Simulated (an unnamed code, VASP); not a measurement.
**Cross-check of HfN between VASP and the unnamed code**

Aim: how closely do two programs agree when they are given the same cell, functional and k mesh? The cell is taken from a series of runs on this material, whose earlier steps may have relaxed, scaled, displaced or heated it; both programs get it as it stands.

Program: the unnamed code. Level of theory: plane waves, with VASP 6.6.1 beside it; LDA. Results are calculated unless marked as measured.

### 1. The structure

It takes space group I4/mmm (No. 139, tetragonal). Conventional cell: a = 3.155 Å, b = 3.155 Å, c = 4.513 Å, α = 90.00°, β = 90.00°, γ = 90.00°. Nearest to N lie 6 Hf at 2.23 to 2.26 Å. Nearest to Hf lie 6 N at 2.23 to 2.26 Å. Farther neighbours and most contacts between anions are not listed.

As a file:

```cif
data_structure
_symmetry_space_group_name_H-M 'P 1'
_symmetry_Int_Tables_number 1
_cell_length_a 3.1731
_cell_length_b 3.1731
_cell_length_c 3.1551
_cell_angle_alpha 60.188
_cell_angle_beta 60.188
_cell_angle_gamma 59.625
_cell_volume 22.46
loop_
_atom_site_label
_atom_site_type_symbol
_atom_site_fract_x
_atom_site_fract_y
_atom_site_fract_z
_atom_site_occupancy
N1 N 0.50000 0.50000 0.50000 1
Hf2 Hf 0.00000 0.00000 0.00000 1
```

### 2. VASP: zone-centre phonons, LDA

Second derivatives magnify differences that forces hide, and they need a tight electronic threshold.

Lines of VASP's logs that name or quote its potential files are left out.

INCAR reads:

```
SYSTEM = HfN
PREC = Accurate
ENCUT = 600
EDIFF = 1E-08
NELM = 120
ISMEAR = 1
SIGMA = 0.2
LREAL = .FALSE.
ALGO = Normal
GGA = CA
NBANDS = 13
LASPH = .TRUE.
LORBIT = 11
LWAVE = .FALSE.
LCHARG = .FALSE.
ISIF = 2
IBRION = 8
GGA_COMPAT = .FALSE.
KPAR = 2
```

POSCAR reads:

```
HfN
1.0
    0.0000000000      2.2310093723      2.2564099517
    2.2310093723      0.0000000000      2.2564099517
    2.2310093723      2.2310093723      0.0000000000
N Hf
1 1
Direct
    0.5000000000      0.5000000000      0.5000000000
    0.0000000000      0.0000000000      0.0000000000
```

KPOINTS reads:

```
Automatic mesh
0
Gamma
16 16 16
0 0 0
```

Potentials, in the order of the species: N and Hf_pv (LDA family, release 64).

Started as:

```bash
> mpirun -np 2 vasp_std
```

Numbers of over 12 decimals in the logs are rounded to 6 here.

Output:

```text
[banner, memory and clock lines left out]
running    2 mpi-ranks, on    1 nodes
 distrk:  each k-point on    1 cores,    2 groups
 distr:  one band on    1 cores,    1 groups

 POSCAR found type information on POSCAR N Hf
 POSCAR found :  2 types and       2 ions
 LDA part: xc-table for (Slater(with rela. corr.)+CA(PZ))
 , standard interpolation
 POSCAR, INCAR and KPOINTS ok, starting setup
 FFT: planning ... GRIDC
 FFT: planning ... GRID_SOFT
 FFT: planning ... GRID
 WAVECAR not read
 entering main loop
       N       E                     dE             d eps       ncg     rms          rms(c)
DAV:   1     0.417325264995E+02    0.41733E+02   -0.86575E+03  9090   0.122E+03
DAV:   2    -0.246749630876E+02   -0.66407E+02   -0.62231E+02 11881   0.254E+02
DAV:   3    -0.268405014648E+02   -0.21655E+01   -0.21506E+01 11103   0.363E+01
DAV:   4    -0.268503061082E+02   -0.98046E-02   -0.97855E-02  9984   0.285E+00
DAV:   5    -0.268503788784E+02   -0.72770E-04   -0.72769E-04 10877   0.206E-01    0.529E+01
DAV:   6    -0.240073924835E+02    0.28430E+01   -0.95433E+00  9859   0.238E+01    0.448E+01
DAV:   7    -0.239014084469E+02    0.10598E+00   -0.48538E-01 10232   0.570E+00    0.275E+01
DAV:   8    -0.238716133716E+02    0.29795E-01   -0.11063E-01 10704   0.291E+00    0.541E+00
DAV:   9    -0.238662416840E+02    0.53717E-02   -0.19532E-02 10439   0.109E+00    0.192E+00
DAV:  10    -0.238659670307E+02    0.27465E-03   -0.15192E-03 10839   0.357E-01    0.295E-01
DAV:  11    -0.238659330185E+02    0.34012E-04   -0.11279E-04 10462   0.104E-01    0.174E-02
DAV:  12    -0.238659332703E+02   -0.25183E-06   -0.69359E-06 11174   0.241E-02    0.300E-03
DAV:  13    -0.238659332433E+02    0.26963E-07   -0.83819E-08 10548   0.285E-03    0.557E-03
DAV:  14    -0.238659332419E+02    0.14729E-08   -0.11221E-08  6700   0.967E-04
   1 F= -.23865933E+02 E0= -.23865890E+02  d E =-.129523E-03
 Linear response reoptimize wavefunctions to high precision
DAV:   1    -0.238659332416E+02    0.24238E-09   -0.10054E-09  7621   0.314E-04
DAV:   2    -0.238659332416E+02   -0.45475E-12   -0.13812E-10  4792   0.103E-04
 Linear response DOF=           4
 Linear response progress:
  Degree of freedom:   1/  4
       N       E                     dE             d eps       ncg     rms          rms(c)
RMM:   1    -0.229844593047E+00   -0.22984E+00    0.16552E-01 34810   0.298E+00
RMM:   2    -0.227863752385E+00    0.19808E-02   -0.38812E-03 25428   0.457E-01    0.661E-01
RMM:   3    -0.228749762829E+00   -0.88601E-03   -0.56814E-04 22758   0.148E-01    0.362E-01
RMM:   4    -0.230227498216E+00   -0.14777E-02   -0.45602E-04 22797   0.132E-01    0.485E-02
RMM:   5    -0.230191882251E+00    0.35616E-04   -0.12747E-05 27299   0.264E-02    0.187E-02
RMM:   6    -0.230157886391E+00    0.33996E-04   -0.67205E-07 27397   0.549E-03    0.122E-02
RMM:   7    -0.230149323416E+00    0.85630E-05   -0.79077E-08 27764   0.197E-03    0.560E-03
RMM:   8    -0.230149683870E+00   -0.36045E-06   -0.56149E-09 30029   0.369E-04    0.123E-03
RMM:   9    -0.230150986680E+00   -0.13028E-05   -0.67042E-09 28860   0.118E-04    0.827E-05
RMM:  10    -0.230151028749E+00   -0.42069E-07   -0.29139E-11 30940   0.217E-05    0.895E-05
RMM:  11    -0.230150985226E+00    0.43524E-07   -0.44639E-09 29503   0.720E-06    0.185E-05
RMM:  12    -0.230150997377E+00   -0.12151E-07   -0.80091E-09 26459   0.273E-06    0.505E-06
RMM:  13    -0.230150996812E+00    0.56430E-09   -0.32328E-09 17461   0.143E-06    0.150E-06
 first order change of Fermi-energy   0.19578E-03
 force on displaced ion       1 direction 1 : -13.030   0.000   0.000
 Linear response progress:
  Degree of freedom:   2/  4
       N       E                     dE             d eps       ncg     rms          rms(c)
RMM:   1    -0.228523847062E+00   -0.22852E+00    0.16713E-01 19428   0.295E+00
RMM:   2    -0.227127710028E+00    0.13961E-02   -0.36198E-03 14299   0.444E-01    0.589E-01
RMM:   3    -0.228002851365E+00   -0.87514E-03   -0.54915E-04 12725   0.145E-01    0.323E-01
RMM:   4    -0.229442259002E+00   -0.14394E-02   -0.44675E-04 12734   0.130E-01    0.455E-02
RMM:   5    -0.229405677321E+00    0.36582E-04   -0.12300E-05 15340   0.258E-02    0.172E-02
RMM:   6    -0.229376137544E+00    0.29540E-04   -0.56872E-07 15268   0.498E-03    0.114E-02
RMM:   7    -0.229368072080E+00    0.80655E-05   -0.69700E-08 15541   0.181E-03    0.531E-03
RMM:   8    -0.229369309841E+00   -0.12378E-05   -0.24840E-09 16595   0.372E-04    0.950E-04
RMM:   9    -0.229370336335E+00   -0.10265E-05   -0.33334E-09 16269   0.101E-04    0.125E-04
RMM:  10    -0.229370391791E+00   -0.55456E-07    0.47684E-10 17500   0.206E-05    0.734E-05
RMM:  11    -0.229370355774E+00    0.36017E-07   -0.15276E-09 16198   0.601E-06    0.131E-05
RMM:  12    -0.229370363794E+00   -0.80198E-08   -0.42935E-09 13883   0.253E-06    0.474E-06
 first order change of Fermi-energy   0.31485E-03
 force on displaced ion       1 direction 3 :   0.000   0.000 -11.361
 Linear response progress:
  Degree of freedom:   3/  4
       N       E                     dE             d eps       ncg     rms          rms(c)
RMM:   1    -0.206607642938E+00   -0.20661E+00    0.34862E+00 18627   0.113E+01
RMM:   2    -0.202967014950E+00    0.36406E-02   -0.26347E-02 24627   0.118E+00    0.654E-01
RMM:   3    -0.202448294849E+00    0.51872E-03   -0.67399E-04 29753   0.133E-01    0.347E-01
RMM:   4    -0.201963642525E+00    0.48465E-03   -0.75943E-05 32561   0.560E-02    0.151E-01
RMM:   5    -0.201704025636E+00    0.25962E-03   -0.14840E-05 34408   0.241E-02    0.165E-02
RMM:   6    -0.201719469578E+00   -0.15444E-04   -0.25798E-06 32117   0.104E-02    0.119E-02
RMM:   7    -0.201719861863E+00   -0.39229E-06    0.61935E-06 34945   0.220E-03    0.927E-03
RMM:   8    -0.201719856382E+00    0.54812E-08   -0.20102E-06 35827   0.674E-04    0.203E-03
RMM:   9    -0.201719742358E+00    0.11402E-06   -0.31694E-06 36654   0.252E-04    0.413E-04
RMM:  10    -0.201719848651E+00   -0.10629E-06   -0.22080E-06 36811   0.878E-05    0.112E-04
RMM:  11    -0.201719887512E+00   -0.38861E-07   -0.11064E-06 35747   0.381E-05    0.221E-05
RMM:  12    -0.201719892069E+00   -0.45568E-08   -0.57790E-07 34721   0.195E-05    0.205E-05
RMM:  13    -0.201719897006E+00   -0.49372E-08   -0.31047E-07 26627   0.103E-05    0.109E-05
RMM:  14    -0.201719898613E+00   -0.16072E-08   -0.16822E-07 23757   0.639E-06    0.963E-06
RMM:  15    -0.201719900621E+00   -0.20073E-08   -0.93135E-08 23336   0.444E-06    0.107E-06
 first order change of Fermi-energy  -0.15110E-03
 force on displaced ion       2 direction 1 : -13.029   0.000   0.000
 Linear response progress:
  Degree of freedom:   4/  4
       N       E                     dE             d eps       ncg     rms          rms(c)
RMM:   1    -0.207000191007E+00   -0.20700E+00    0.34241E+00 10616   0.112E+01
RMM:   2    -0.203975506163E+00    0.30247E-02   -0.25754E-02 13882   0.117E+00    0.591E-01
RMM:   3    -0.203515750149E+00    0.45976E-03   -0.64636E-04 16580   0.127E-01    0.308E-01
RMM:   4    -0.203081846152E+00    0.43390E-03   -0.61498E-05 18118   0.499E-02    0.142E-01
RMM:   5    -0.202821178908E+00    0.26067E-03   -0.12238E-05 18899   0.230E-02    0.142E-02
RMM:   6    -0.202834219648E+00   -0.13041E-04   -0.46377E-06 17919   0.915E-03    0.984E-03
RMM:   7    -0.202835009606E+00   -0.78996E-06    0.21702E-06 19514   0.200E-03    0.787E-03
RMM:   8    -0.202834603104E+00    0.40650E-06   -0.36114E-06 19697   0.608E-04    0.184E-03
RMM:   9    -0.202834413754E+00    0.18935E-06   -0.33694E-06 20440   0.220E-04    0.288E-04
RMM:  10    -0.202834494222E+00   -0.80468E-07   -0.19939E-06 20231   0.781E-05    0.810E-05
RMM:  11    -0.202834526578E+00   -0.32356E-07   -0.10270E-06 19910   0.347E-05    0.740E-06
RMM:  12    -0.202834526545E+00    0.33093E-10   -0.51946E-07 18359   0.170E-05    0.113E-05
RMM:  13    -0.202834527730E+00   -0.11852E-08   -0.25247E-07 14100   0.917E-06    0.114E-05
RMM:  14    -0.202834528323E+00   -0.59314E-09   -0.13917E-07 12738   0.566E-06    0.703E-06
RMM:  15    -0.202834528669E+00   -0.34609E-09   -0.68663E-08 12399   0.398E-06    0.133E-06
 first order change of Fermi-energy  -0.21303E-03
 force on displaced ion       2 direction 3 :   0.000   0.000 -11.363
 Linear response finished
```

OUTCAR, selected parts (step 2):

```text
ion  position               nearest neighbor table
   1  0.500  0.500  0.500-   2 2.23   2 2.23   2 2.23   2 2.23   2 2.26   2 2.26
   2  0.000  0.000  0.000-   1 2.23   1 2.23   1 2.23   1 2.23   1 2.26   1 2.26

  LATTYP: Found a body centered tetragonal cell.
 ALAT       =     3.1551237121
 C/A-ratio  =     1.4303147246

 Subroutine GETGRP returns: Found 16 space group operations
 (whereof 16 operations were pure point group operations)

The static configuration has the point symmetry D_4h.

 Found    349 irreducible k-points:

   k-points           NKPTS =    349   k-points in BZ     NKDIM =    349   number of bands    NBANDS=     13

   dimension x,y,z NGX =    28 NGY =   28 NGZ =   28
   dimension x,y,z NGXF=    56 NGYF=   56 NGZF=   56

   ENCUT  =  600.0 eV  44.10 Ry    6.64 a.u.   6.34  6.34  6.30*2*pi/ulx,y,z

   NELECT =      15.0000    total number of electrons

 k-points in reciprocal lattice and weights: Automatic mesh
   0.00000000  0.00000000  0.00000000       0.000
   0.06250000  0.00000000  0.00000000       0.002
   0.12500000  0.00000000  0.00000000       0.002
   0.18750000  0.00000000  0.00000000       0.002
   0.25000000  0.00000000  0.00000000       0.002
   0.31250000  0.00000000  0.00000000       0.002
   0.37500000  0.00000000  0.00000000       0.002
   0.43750000  0.00000000  0.00000000       0.002
   0.50000000  0.00000000  0.00000000       0.001
[...]
-0.31250000  0.18750000  0.50000000       0.001
  -0.25000000  0.25000000  0.50000000       0.000

 average (electrostatic) potential at core
       1 -61.0949       2 -34.6402

  Total       -0.1830145     -0.1830145     -1.0524425      0.0000000      0.0000000     -0.0000000
  in kB      -13.0540498    -13.0540498    -75.0685736      0.0000000      0.0000000     -0.0000000
  external PRESSURE =     -33.7255578 kB  Pullay stress =       0.0000000 kB

  energy-cutoff  :      600.00
  volume of cell :       22.46
      direct lattice vectors                 reciprocal lattice vectors
     0.000000000  2.231009372  2.256409952    -0.224113805  0.224113805  0.221590939
     2.231009372  0.000000000  2.256409952     0.224113805 -0.224113805  0.221590939
     2.231009372  2.231009372  0.000000000     0.224113805  0.224113805 -0.221590939

 POSITION                                       TOTAL-FORCE (eV/Angst)
 -----------------------------------------------------------------------------------
      2.23101      2.23101      2.25641        -0.000000      0.000000     -0.000000
      0.00000      0.00000      0.00000         0.000000     -0.000000      0.000000
 -----------------------------------------------------------------------------------
    total drift:                                0.000000      0.000000      0.000000

 Eigenvectors and eigenvalues of the dynamical matrix
 ----------------------------------------------------

   1 f  =   15.661925 THz    98.406778 2PiTHz  522.425587 cm-1    64.772488 meV
             X         Y         Z           dx          dy          dz
      2.231009  2.231009  2.256410    -0.962949    0.000000    0.000000
      0.000000  0.000000  0.000000     0.269684    0.000000    0.000000

   2 f  =   15.661925 THz    98.406778 2PiTHz  522.425587 cm-1    64.772488 meV
             X         Y         Z           dx          dy          dz
      2.231009  2.231009  2.256410     0.000000   -0.962949   -0.000000
      0.000000  0.000000  0.000000     0.000000    0.269684    0.000000

   3 f  =   14.624648 THz    91.889374 2PiTHz  487.825749 cm-1    60.482657 meV
             X         Y         Z           dx          dy          dz
      2.231009  2.231009  2.256410     0.000000    0.000000   -0.962940
      0.000000  0.000000  0.000000     0.000000    0.000000    0.269717

   4 f/i=    0.000194 THz     0.001216 2PiTHz    0.006455 cm-1     0.000800 meV
             X         Y         Z           dx          dy          dz
      2.231009  2.231009  2.256410     0.000000   -0.269684    0.000000
      0.000000  0.000000  0.000000     0.000000   -0.962949    0.000000

   5 f/i=    0.000194 THz     0.001216 2PiTHz    0.006455 cm-1     0.000800 meV
             X         Y         Z           dx          dy          dz
      2.231009  2.231009  2.256410    -0.269684    0.000000    0.000000
      0.000000  0.000000  0.000000    -0.962949    0.000000    0.000000

   6 f/i=    0.000315 THz     0.001980 2PiTHz    0.010511 cm-1     0.001303 meV
             X         Y         Z           dx          dy          dz
      2.231009  2.231009  2.256410     0.000000    0.000000    0.269717
      0.000000  0.000000  0.000000     0.000000    0.000000    0.962940

 ELASTIC MODULI CONTR FROM IONIC RELAXATION (kBar)
 Direction    XX          YY          ZZ          XY          YZ          ZX
 --------------------------------------------------------------------------------
 XX           0.0000      0.0000      0.0000      0.0000      0.0000      0.0000
 YY           0.0000      0.0000      0.0000      0.0000      0.0000      0.0000
 ZZ           0.0000      0.0000      0.0000      0.0000      0.0000      0.0000
 XY           0.0000      0.0000      0.0000      0.0000      0.0000      0.0000
 YZ           0.0000      0.0000      0.0000      0.0000      0.0000      0.0000
 ZX           0.0000      0.0000      0.0000      0.0000      0.0000      0.0000
 --------------------------------------------------------------------------------
```

Harder data sets than Hf_pv exist (the GW ones), and pressures, volumes and forces can shift noticeably with them.

[end of part 1 of 2]

[Lines on the potential files, build, host, timing and source positions are cut from VASP's logs without a mark.]

[Logs are printed without paths, hosts, clocks, repeated set-up lines and the standing remarks that a program may print on its own settings, such as how far it seeks lower states.]

[Hosts, paths, dates, database ids (printed as entryN), source tags and the programs' standing remarks are cut or masked in the printed files.]

[VASP runs that did not converge can be left out without a line of their own.]
